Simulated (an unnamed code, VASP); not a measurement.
**SiC (Moissanite 3C): VASP beside the unnamed code**

Aim: how closely do two programs agree when they are given the same cell, functional and k mesh? The cell is taken from a series of runs on this material, whose earlier steps may have relaxed, scaled, displaced or heated it; both programs get it as it stands.

Program: the unnamed code. Level of theory: plane waves, with VASP 6.6.1 beside it; LDA. Results are calculated unless marked as measured.

**1. The structure**

It takes space group I-4m2 (No. 119, tetragonal). The conventional cell has a = 3.092 Å, b = 3.092 Å, c = 4.298 Å, α = 90.00°, β = 90.00°, γ = 90.00°. Nearest to C lie 4 Si at 1.88 Å. Nearest to Si lie 4 C at 1.88 Å. Farther neighbours are not listed.

As a file:

```cif
data_structure
_symmetry_space_group_name_H-M 'P 1'
_symmetry_Int_Tables_number 1
_cell_length_a 3.0655
_cell_length_b 3.0655
_cell_length_c 3.0917
_cell_angle_alpha 59.717
_cell_angle_beta 59.717
_cell_angle_gamma 60.566
_cell_volume 20.54
loop_
_atom_site_label
_atom_site_type_symbol
_atom_site_fract_x
_atom_site_fract_y
_atom_site_fract_z
_atom_site_occupancy
C1 C 0.75000 0.75000 0.75000 1
Si2 Si 0.00000 0.00000 0.00000 1
```

**2. The unnamed code: zone-centre phonons, LDA**

The unnamed code runs on its PAW soft_1 files.

Second derivatives magnify differences that forces hide, and they need a tight electronic threshold.

input.yaml reads:

```yaml
crystal:
  lattice:
    - [0.0, 2.1861794705, 2.1489877316]
    - [2.1861794705, 0.0, 2.1489877316]
    - [2.1861794705, 2.1861794705, 0.0]
  atoms:
    - { symbol: C, position: [0.75, 0.75, 0.75] }
    - { symbol: Si, position: [0.0, 0.0, 0.0] }
kpoints:
  mp_grid: { grid: [12, 12, 12] }
hamiltonian:
  xc: lda
  pseudopotentials: { kind: paw, paw: { folder: soft_1 }, xc_functional: pbe }
scf:
  occupations: { method: fixed }
output:
  eigenvalues: true
phonons:
  method: dfpt
  dielectric: true
  rigid_motions: translations
```

Command:

```
$ dft run input.yaml --threads 4 --pin off --max-ram 10240MiB --backend cpu --events-out ev --progress --plain --runs-dir out
```

Numbers of over 12 decimals in the logs are rounded to 6 here.

Output:

```text
Engine: dft, aarch64-unknown-linux-gnu
Pseudopotentials: kind: paw
Pseudopotential: C, paw, valence charge 4, recommended cutoff 420 eV (normal), soft_1/C.paw
Pseudopotential: Si, paw, valence charge 4, recommended cutoff 420 eV (normal), soft_1/Si.paw
Functional definition: SPW92
  exchange = slater_x
  correlation = pw_c
Crystal: 2 atoms, lattice volume = 20.542 Å³
Basis set: ecut = 420 eV, 411 PW (Γ), exchange–correlation on 48×48×48 points (8 copies of the dense FFT grid, shifted against one another)
Bands: 8, of which v1, the nominal top of the filled ones, is band 4 counted from 1 (3 counted from 0)
Symmetry: 8 space group operations
k-points: 868 of 1728 (irreducible under 1 space group operation, time reversal used)
Non-local potential: C, projectors of the file, l = 0: 2, l = 1: 2, l = 2: 1
Non-local potential: Si, projectors of the file, l = 0: 2, l = 1: 2, l = 2: 1
PAW form: soft (Blöchl's): semilocal exchange-correlation on the pseudo side does not see the compensation charge
PAW frozen core: C, regenerated for the run's functional, and the local potential with it (the file was generated under x = pbe(κ = 0.804, μ = 0.219515), c = pbe(β = 0.066725))
PAW frozen core: Si, regenerated for the run's functional, and the local potential with it (the file was generated under x = pbe(κ = 0.804, μ = 0.219515), c = pbe(β = 0.066725))
PAW one-centre angular grid: C, 110 points (default); XC on 64 Gauss nodes
PAW one-centre angular grid: Si, 110 points (default); XC on 64 Gauss nodes
Initial density: superposition of atomic densities (chi_scale 0.1, normalization cell, long waves kept (reshape's long-wave potential 0.00 eV rms))
Initial wavefunctions: pseudopotential atomic-orbital guess
Functional: x = slater, c = lda
SCF iter   1: F=—  HF=-853.756350 eV  |F-HF|=—  |Δ(HF+E_count)|=         —  Δρ=1.39e-1  dr2=4.81e0  ethr=3.10e-3  ⟨swp⟩=4.5  Hψ=48464  notcnv=0  defer=969
preconditioner: auto → none  [insulator: Δε(μ)=3.174 eV  Ē_g=14.730 eV  n_scr=0 (ndim 8)  ℏωp=23.2 eV  f_vac=0.000  ε∞_Penn≈3.5]
SCF iter   2: F=—  HF=-852.309140 eV  |F-HF|=—  |Δ(HF+E_count)|=    1.45e0  Δρ=5.06e-2  dr2=3.48e-1  ethr=3.10e-3  ⟨swp⟩=3.0  Hψ=22287  notcnv=0  defer=1682
SCF iter   3: F=—  HF=-852.208188 eV  |F-HF|=—  |Δ(HF+E_count)|=   1.01e-1  Δρ=1.89e-2  dr2=3.83e-2  ethr=3.10e-3  ⟨swp⟩=2.3  Hψ=12773  notcnv=0  defer=1666
SCF iter   4: F=—  HF=-852.199518 eV  |F-HF|=—  |Δ(HF+E_count)|=   8.67e-3  Δρ=1.36e-3  dr2=1.89e-4  ethr=4.79e-4  ⟨swp⟩=2.0  Hψ=8684  notcnv=0  defer=1726
SCF iter   5: F=—  HF=-852.199590 eV  |F-HF|=—  |Δ(HF+E_count)|=   7.19e-5  Δρ=1.66e-4  dr2=1.87e-6  ethr=2.36e-6  ⟨swp⟩=2.3  Hψ=10900  notcnv=0  defer=1720
SCF iter   6: F=—  HF=-852.199591 eV  |F-HF|=—  |Δ(HF+E_count)|=   1.40e-6  Δρ=3.55e-5  dr2=1.17e-7  ethr=2.33e-8  ⟨swp⟩=2.2  Hψ=10467  notcnv=0  defer=218
SCF iter   7: F=—  HF=-852.199592 eV  |F-HF|=—  |Δ(HF+E_count)|=   2.78e-7  Δρ=5.38e-6  dr2=2.28e-9  ethr=1.46e-9  ⟨swp⟩=1.8  Hψ=8695  notcnv=0  defer=12
SCF iter   8: F=-852.199592 eV  HF=-852.199592 eV  |F-HF|=2.39e-12  |Δ(HF+E_count)|=  2.55e-10  Δρ=2.87e-7  dr2=7.05e-12  ethr=1.25e-12  ⟨swp⟩=7.7  Hψ=45278  notcnv=0
SCF 1 converged in 8 iterations: F = -852.199592 eV  dr2 = 7.05e-12
  greatest PAW one-centre occupation: 0.640 electrons in one spin orbital (limit 2), on the C atom at site 0 (counted from 0), in its partial waves of l = 0
NSCF: frozen V_eff on 3 k-points
DFPT response loops at Γ: preconditioner auto → none (the input reference at scf.mixing.eps_inf says where Resta's filter doesn't serve); β = 0.50; Broyden in place of MSR1
── the response to a field inside a basis, on 12×12×12 k-points: an SCF that follows is theirs, and a resumed run solves both again ──
Bands: 5, of which v1, the nominal top of the filled ones, is band 4 counted from 1 (3 counted from 0)
k-points: 468 of 1728 (irreducible under 2 space group operations, time reversal used)
Initial density: handed on by an earlier stage of this run
Initial wavefunctions: pseudopotential atomic-orbital guess (no wavefunctions were taken with the density)
Eigensolver: Dense (468 Hₖ)
SCF iter   1: F=—  HF=-852.200672 eV  |F-HF|=—  |Δ(HF+E_count)|=         —  Δρ=2.60e-4  dr2=1.71e-6  ethr=1.00e-1
preconditioner: auto → none  [insulator: Δε(μ)=1.314 eV  Ē_g=10.636 eV  n_scr=0 (ndim 8)  ℏωp=23.2 eV  f_vac=0.000  ε∞_Penn≈5.7]
SCF iter   2: F=—  HF=-852.200673 eV  |F-HF|=—  |Δ(HF+E_count)|=   1.04e-6  Δρ=1.30e-4  dr2=4.35e-7  ethr=2.14e-8
SCF iter   3: F=—  HF=-852.200673 eV  |F-HF|=—  |Δ(HF+E_count)|=   4.29e-7  Δρ=2.74e-5  dr2=1.19e-7  ethr=5.44e-9
SCF iter   4: F=-852.200673 eV  HF=-852.200673 eV  |F-HF|=2.05e-11  |Δ(HF+E_count)|=   3.17e-8  Δρ=1.90e-6  dr2=2.42e-10  ethr=1.48e-9
SCF 1 converged in 4 iterations: F = -852.200673 eV  dr2 = 2.42e-10
DFPT response loops at Γ: mixed as the last ones told, above
SCF converged after 8 iterations
Free energy (F): -852.199592 eV
Harris-Foulkes:  -852.199592 eV  (|F-HF|=2.39e-12)
Internal energy: -852.199592 eV  (E = F + TS)
E sigma→0 (E₀):  -852.199592 eV
Fermi energy:    9.414254 eV
--- Per-component energies (eV) ---
  E_band       = 27.621044
  E_kinetic    = 133.630735
  E_local      = -96.615281  (includes V_loc(G=0)·N_el)
  E_nonlocal   = 47.246799
  E_hartree    = 31.448766
  E_xc         = -104.975529
  E_vxc        = -108.827784  (∫ρ·V_xc dr)
  E_paw        = -577.592771  (= ΣΔE_a)
  E_vpaw       = -10.711003  (= ΣTr[D̂ρ^β])
  E_aug_tail   = 0.000047  (compensation charges beyond the density's cutoff)
  E_ewald      = -285.489521
  E_core_change = 0.147163  (= ΣΔE_core)
  E_smearing   = -0.000000  (= −TS)
  E_closure    = 0.000000  (closes the sum)
  Σ components = -852.199592   (vs F -852.199592, Δ=0.00e0)
--- Band table (eV; the first three rows and the last of 868) ---
  k-point 0: bands = ["-6.0429", "9.3009", "9.3009", "9.4143", "15.6822", "16.5544", "16.6004", "16.6004"]
  k-point 1: bands = ["-5.9059", "8.6159", "9.1996", "9.2898", "15.8842", "16.7023", "16.7707", "16.8029"]
  k-point 2: bands = ["-5.4986", "6.9796", "8.9487", "9.0638", "15.6915", "17.0833", "17.1119", "17.6766"]
  k-point 867: bands = ["-2.3964", "0.7385", "8.1765", "8.3812", "14.7579", "16.3788", "16.6645", "19.2901"]
--- Phonons (Γ-DFPT): 4 representative perturbations + reference, on 868 of 1728 k-points (Σ response iterations 11) ---
  k mesh reduced under 1 symmetry operation, with k and −k counted as one. Each operation leaves every solved perturbation unchanged. A smaller set is not considered because the run solves the response to a homogeneous field
  ASR residual: 1.550e-4 → 0.000e0 eV/Å²; symmetrization residual: 3.629e-6 eV/Å²
  ASR residual per site (eV/Å²): 1.55e-4 4.15e-5
  Γ frequencies (cm⁻¹): 0.00 0.00 0.00 783.87 787.03 787.03
  ε∞ (high-frequency dielectric tensor):
        6.979721     0.000000     0.000000
        0.000000     6.979721     0.000000
        0.000000     0.000000     6.912207
  ε⁰ (static dielectric tensor: ions relaxed, cell fixed):
       10.418631     0.000000     0.000000
        0.000000    10.418631    -0.000000
        0.000000    -0.000000    10.287792
  ε⁰ − ε∞ (ionic part):
        3.438910     0.000000     0.000000
        0.000000     3.438910    -0.000000
        0.000000    -0.000000     3.375586
  softest optical mode at Γ: 783.87 cm⁻¹; the repairs (sum rule, projections) moved no ω² at Γ by more than (2.00 cm⁻¹)²
  Born effective charges Z* (e; rows j = field, columns β = displacement):
    site 0:
        -2.73518    0.00000    0.00000
        -0.00000   -2.73518   -0.00000
        -0.00000   -0.00000   -2.69899
    site 1:
         2.73518    0.00000    0.00000
         0.00000    2.73518    0.00000
         0.00000    0.00000    2.69899
  Z* charge neutrality: 9.520e-4 e pre-enforcement
  solved inside a basis spanned on kpoints, on 12×12×12 k-points, its susceptibility summed on 16×16×16: ε∞ is read to err by 1.9e-2, Z* by 9.4e-3 e (field_mesh: kpoints solves on kpoints); Z* is corrected for what the basis lacks
  optical modes at Γ without the LO–TO term, one row a degenerate level:
      ω (cm⁻¹)  modes    IR ((D/Å)²/amu)
        783.87      1            19.9762
        787.03      2            41.0309
  optical modes at Γ + LO–TO along q̂ = [1.0000, 0.0000, 0.0000]:
      ω (cm⁻¹)  modes    IR ((D/Å)²/amu)
        783.87      1            19.9762
        787.03      1            20.5154
        961.56      1            20.5154
  optical modes at Γ + LO–TO along q̂ = [0.0000, 1.0000, 0.0000]:
      ω (cm⁻¹)  modes    IR ((D/Å)²/amu)
        783.87      1            19.9762
        787.03      1            20.5154
        961.56      1            20.5154
  optical modes at Γ + LO–TO along q̂ = [0.0000, 0.0000, 1.0000]:
      ω (cm⁻¹)  modes    IR ((D/Å)²/amu)
        787.03      2            41.0309
        956.31      1            19.9762
```

Elapsed: 27 s, on 4 threads of Arm Neoverse V2, shared host; peak memory 0.91 GiB.

Reading the cycles: dr2 is the Hartree energy of the density residual (eV), the measure of convergence; HF is the Harris–Foulkes estimate of the energy, which meets the free energy F at convergence.

(Continued in part 2 of 2.)

[Lines on the potential files, build, host, timing and source positions are cut from VASP's logs without a mark.]

[Logs are printed without paths, hosts, clocks, repeated set-up lines and the standing remarks that a program may print on its own settings, such as how far it seeks lower states.]

[Hosts, paths, dates, database ids (printed as entryN), source tags and the programs' standing remarks are cut or masked in the printed files.]

[VASP runs that did not converge can be left out without a line of their own.]
